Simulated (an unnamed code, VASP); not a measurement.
**K2MgH4: VASP beside the unnamed code**

Wanted: the spread between two codes on one cell, functional and k mesh. The cell is taken from a series of runs on this material, whose earlier steps may have relaxed, scaled, displaced or heated it; both programs get it as it stands.

Program: the unnamed code. Level of theory: plane waves, with VASP 6.6.1 beside it; HSE06. Results are calculated unless marked as measured.

### Step 1. Set-up

The structure is tetragonal, space group I4/mmm (No. 139). The conventional cell has a = 4.089 Å, b = 4.089 Å, c = 13.771 Å, α = 90.00°, β = 90.00°, γ = 90.00°. K has 9 H at 2.80 to 2.97 Å nearest. Mg has 6 H at 2.00 to 2.04 Å nearest. Nearest to H lie 1 Mg at 2.00 Å and 4 H at 2.86 Å and 5 K at 2.89 to 2.97 Å. Nearest to H lie 2 Mg at 2.04 Å and 4 K at 2.80 Å. Farther neighbours are not listed.

As a file:

```
K Mg H
1.0
    -2.04461    2.04461    6.88548
     2.04461   -2.04461    6.88548
     2.04461    2.04461   -6.88548
K Mg H
2 1 4
Direct
  0.36059 0.36059 0.00000
  0.63941 0.63941 0.00000
  0.00000 0.00000 0.00000
  0.14527 0.14527 0.00000
  0.85473 0.85473 0.00000
  0.50000 0.00000 0.50000
  0.00000 0.50000 0.50000
```

### Step 2. VASP: single point, HSE06

With cell and atoms fixed, the geometry can't cause a difference; cores, projectors, grids and the points listed under the comparison can.

Lines of VASP's logs that name or quote its potential files are left out.

The run reads the wave functions of an earlier VASP run, which isn't shown here.

File INCAR:

```
SYSTEM = K2MgH4
PREC = Accurate
ENCUT = 400
EDIFF = 1E-06
NELM = 100
ISMEAR = 0
SIGMA = 0.01
LREAL = .FALSE.
ALGO = Normal
LHFCALC = .TRUE.
AEXX = 0.25
GGA = PE
HFSCREEN = 0.208
LASPH = .TRUE.
NBANDS = 19
PRECFOCK = Fast
LORBIT = 11
LWAVE = .FALSE.
LCHARG = .FALSE.
KPAR = 8
ISIF = 2
```

File POSCAR:

```
K2MgH4
1.0
   -2.0446063349      2.0446063349      6.8854819663
    2.0446063349     -2.0446063349      6.8854819663
    2.0446063349      2.0446063349     -6.8854819663
K Mg H
2 1 4
Direct
    0.3605882374      0.3605882374      0.0000000000
    0.6394117626      0.6394117626      0.0000000000
    0.0000000000      0.0000000000      0.0000000000
    0.1452728889      0.1452728889      0.0000000000
    0.8547271111      0.8547271111      0.0000000000
    0.5000000000      0.0000000000      0.5000000000
    0.0000000000      0.5000000000      0.5000000000
```

File KPOINTS:

```
Automatic mesh
0
Gamma
4 4 4
0 0 0
```

PAW data sets: K_sv, Mg and H (PBE family, release 64).

The run is started by

```
> mpirun -np 8 vasp_std
```

Numbers of over 12 decimals in the logs are rounded to 6 here.

Log:

```text
[banner, memory and clock lines left out]
running    8 mpi-ranks, on    1 nodes
 distrk:  each k-point on    1 cores,    8 groups
 distr:  one band on    1 cores,    1 groups

 POSCAR found type information on POSCAR K MgH
 POSCAR found :  3 types and       7 ions
|                                                                             |
|           W    W    AA    RRRRR   N    N  II  N    N   GGGG   !!!           |
|           W    W   A  A   R    R  NN   N  II  NN   N  G    G  !!!           |
|           W    W  A    A  R    R  N N  N  II  N N  N  G       !!!           |
|           W WW W  AAAAAA  RRRRR   N  N N  II  N  N N  G  GGG   !            |
|           WW  WW  A    A  R   R   N   NN  II  N   NN  G    G                |
|           W    W  A    A  R    R  N    N  II  N    N   GGGG   !!!           |
|                                                                             |
|     For optimal performance we recommend to set                             |
|       NCORE = 2 up to number-of-cores-per-socket                            |
|     NCORE specifies how many cores store one orbital (NPAR=cpu/NCORE).      |
|     This setting can greatly improve the performance of VASP for DFT.       |
|     The default, NCORE=1 might be grossly inefficient on modern             |
|     multi-core architectures or massively parallel machines. Do your        |
|     Unfortunately you need to use the default for GW and RPA                |
|     calculations (for HF NCORE is supported but not extensively tested      |
|     yet).                                                                   |
|                                                                             |

 LDA part: xc-table for (Slater+PW92), standard interpolation
 found WAVECAR, reading the header
 POSCAR, INCAR and KPOINTS ok, starting setup
 FFT: planning ... GRIDC
 FFT: planning ... GRID_SOFT
 FFT: planning ... GRID
 reading WAVECAR
 the WAVECAR file was read successfully
 initial charge from wavefunction
 entering main loop
       N       E                     dE             d eps       ncg     rms          rms(c)
DAV:   1    -0.213497145657E+02   -0.21350E+02   -0.43234E-01   509   0.465E+00    0.148E+00
DAV:   2    -0.213549446261E+02   -0.52301E-02   -0.23848E-02   705   0.658E-01    0.958E-01
DAV:   3    -0.213548479662E+02    0.96660E-04   -0.73284E-04   642   0.181E-01    0.534E-01
DAV:   4    -0.213547784057E+02    0.69561E-04   -0.22547E-04   700   0.910E-02    0.298E-01
DAV:   5    -0.213547800425E+02   -0.16368E-05   -0.81788E-05   750   0.449E-02    0.170E-01
DAV:   6    -0.213547877508E+02   -0.77083E-05   -0.19782E-05   616   0.202E-02    0.998E-02
DAV:   7    -0.213547921033E+02   -0.43526E-05   -0.50572E-06   492   0.110E-02    0.595E-02
DAV:   8    -0.213547942397E+02   -0.21364E-05   -0.14701E-06   447   0.693E-03    0.360E-02
DAV:   9    -0.213547952722E+02   -0.10325E-05   -0.59406E-07   420   0.482E-03    0.218E-02
DAV:  10    -0.213547957812E+02   -0.50901E-06   -0.30730E-07   396   0.347E-03
   1 F= -.21354796E+02 E0= -.21354796E+02  d E =-.923930E-28
```

From OUTCAR (step 2):

```text
ion  position               nearest neighbor table
   1  0.361  0.361  0.000-   3 3.47   3 3.47   3 3.47   3 3.47
   2  0.639  0.639  0.000-   3 3.47   3 3.47   3 3.47   3 3.47
   3  0.000  0.000  0.000-   4 2.00   5 2.00   6 2.04   7 2.04   7 2.04   6 2.04   2 3.47   1 3.47
                             2 3.47   1 3.47   2 3.47   1 3.47   2 3.47   1 3.47
   4  0.145  0.145  0.000-   3 2.00
   5  0.855  0.855  0.000-   3 2.00
   6  0.500  0.000  0.500-   3 2.04   3 2.04
   7  0.000  0.500  0.500-   3 2.04   3 2.04

  LATTYP: Found a body centered tetragonal cell.
 ALAT       =     4.0892126698
 C/A-ratio  =     3.3676321201

 Subroutine GETGRP returns: Found 16 space group operations
 (whereof 16 operations were pure point group operations)

The static configuration has the point symmetry D_4h.

 Found     13 irreducible k-points:

   k-points           NKPTS =     13   k-points in BZ     NKDIM =     64   number of bands    NBANDS=     19

   dimension x,y,z NGX =    50 NGY =   50 NGZ =   50
   dimension x,y,z NGXF=   100 NGYF=  100 NGZF=  100

   ENCUT  =  400.0 eV  29.40 Ry    5.42 a.u.  12.18 12.18 12.18*2*pi/ulx,y,z

   NELECT =      24.0000    total number of electrons

 k-points in reciprocal lattice and weights: Automatic mesh
   0.00000000  0.00000000  0.00000000       0.016
   0.25000000  0.00000000  0.00000000       0.125
   0.50000000  0.00000000  0.00000000       0.062
   0.25000000  0.25000000  0.00000000       0.125
   0.50000000  0.25000000  0.00000000       0.250
  -0.25000000  0.25000000  0.00000000       0.062
   0.50000000  0.50000000  0.00000000       0.031
   0.25000000  0.25000000  0.25000000       0.031
  -0.25000000  0.25000000  0.25000000       0.062
   0.50000000  0.50000000  0.25000000       0.062
  -0.25000000  0.50000000  0.25000000       0.125
  -0.25000000 -0.25000000  0.25000000       0.031
   0.50000000  0.50000000  0.50000000       0.016

  exchange ACFDT corr.  =         0.00000000  see jH, gK, PRB 81, 115126

 average (electrostatic) potential at core
       1 -32.5004       2 -32.5004       3 -36.3958       4 -30.1631       5 -30.1631
       6 -30.5162       7 -30.5162

 E-fermi :  -1.6346

 k-point     1 :       0.0000    0.0000    0.0000
  band No.  band energies     occupation
    ...
      8     -15.1183      2.00000
      9      -6.6141      2.00000
     10      -3.3107      2.00000
     11      -2.2707      2.00000
     12      -1.7137      2.00000
     13       4.3587      0.00000
     14       5.1680      0.00000
     15       5.1680      0.00000
     16       5.3147      0.00000
     17       6.7495      0.00000
    ...

 k-point     2 :       0.2500    0.0000    0.0000
  band No.  band energies     occupation
    ...
      8     -15.1116      2.00000
      9      -6.0422      2.00000
     10      -3.0814      2.00000
     11      -2.5759      2.00000
     12      -1.9694      2.00000
     13       3.7625      0.00000
     14       4.2789      0.00000
     15       5.3347      0.00000
     16       6.2512      0.00000
     17       6.5107      0.00000
    ...

 k-point     3 :       0.5000    0.0000    0.0000
  band No.  band energies     occupation
    ...
      8     -15.1055      2.00000
      9      -4.9763      2.00000
     10      -3.9093      2.00000
     11      -2.7760      2.00000
     12      -1.7224      2.00000
     13       3.2549      0.00000
     14       4.0269      0.00000
     15       5.5363      0.00000
     16       5.7315      0.00000
     17       5.9604      0.00000
    ...

  Total       -0.8739270     -0.8739270     -0.6210022      0.0000000      0.0000000     -0.0000000
  in kB      -12.1610765    -12.1610765     -8.6415174      0.0000000      0.0000000     -0.0000000
  external PRESSURE =     -10.9878901 kB  Pullay stress =       0.0000000 kB

  energy-cutoff  :      400.00
  volume of cell :      115.14
      direct lattice vectors                 reciprocal lattice vectors
    -2.044606335  2.044606335  6.885481966     0.000000000  0.244545853  0.072616558
     2.044606335 -2.044606335  6.885481966     0.244545853  0.000000000  0.072616558
     2.044606335  2.044606335 -6.885481966     0.244545853  0.244545853  0.000000000

 POSITION                                       TOTAL-FORCE (eV/Angst)
 -----------------------------------------------------------------------------------
      0.00000      0.00000      4.96565        -0.000000     -0.000000     -0.105044
      0.00000      0.00000      8.80532         0.000000      0.000000      0.105044
      0.00000      0.00000      0.00000        -0.000000     -0.000000      0.000000
      0.00000      0.00000      2.00055         0.000000      0.000000     -0.015053
      0.00000      0.00000     11.77042         0.000000      0.000000      0.015053
      0.00000      2.04461      0.00000        -0.000000     -0.000000     -0.000000
      2.04461      0.00000      0.00000        -0.000000     -0.000000      0.000000
 -----------------------------------------------------------------------------------
    total drift:                               -0.000015      0.000001     -0.000165

  FREE ENERGIE OF THE ION-ELECTRON SYSTEM (eV)
  ---------------------------------------------------
  free  energy   TOTEN  =       -21.3547957812 eV

  energy  without entropy=      -21.3547957812  energy(sigma->0) =      -21.35479578

 total charge
# of ion       s       p       d       tot
------------------------------------------
    1        1.960   5.622   0.028   7.610
    2        1.960   5.622   0.028   7.610
    3        0.152   0.145   0.033   0.330
    4        0.520   0.001   0.000   0.521
    5        0.520   0.001   0.000   0.521
    6        0.542   0.001   0.000   0.544
    7        0.542   0.001   0.000   0.544
--------------------------------------------------
tot          6.197  11.394   0.088  17.679

[... 3 further parts left out ...]
```

The run ends at a pressure of -1.10 GPa, with forces up to 0.11 eV/Å.

(Part 1 of 2 ends here.)

[Lines on the potential files, build, host, timing and source positions are cut from VASP's logs without a mark.]

[Logs are printed without paths, hosts, clocks, repeated set-up lines and the standing remarks that a program may print on its own settings, such as how far it seeks lower states.]

[Hosts, paths, dates, database ids (printed as entryN), source tags and the programs' standing remarks are cut or masked in the printed files.]

[VASP runs that did not converge can be left out without a line of their own.]
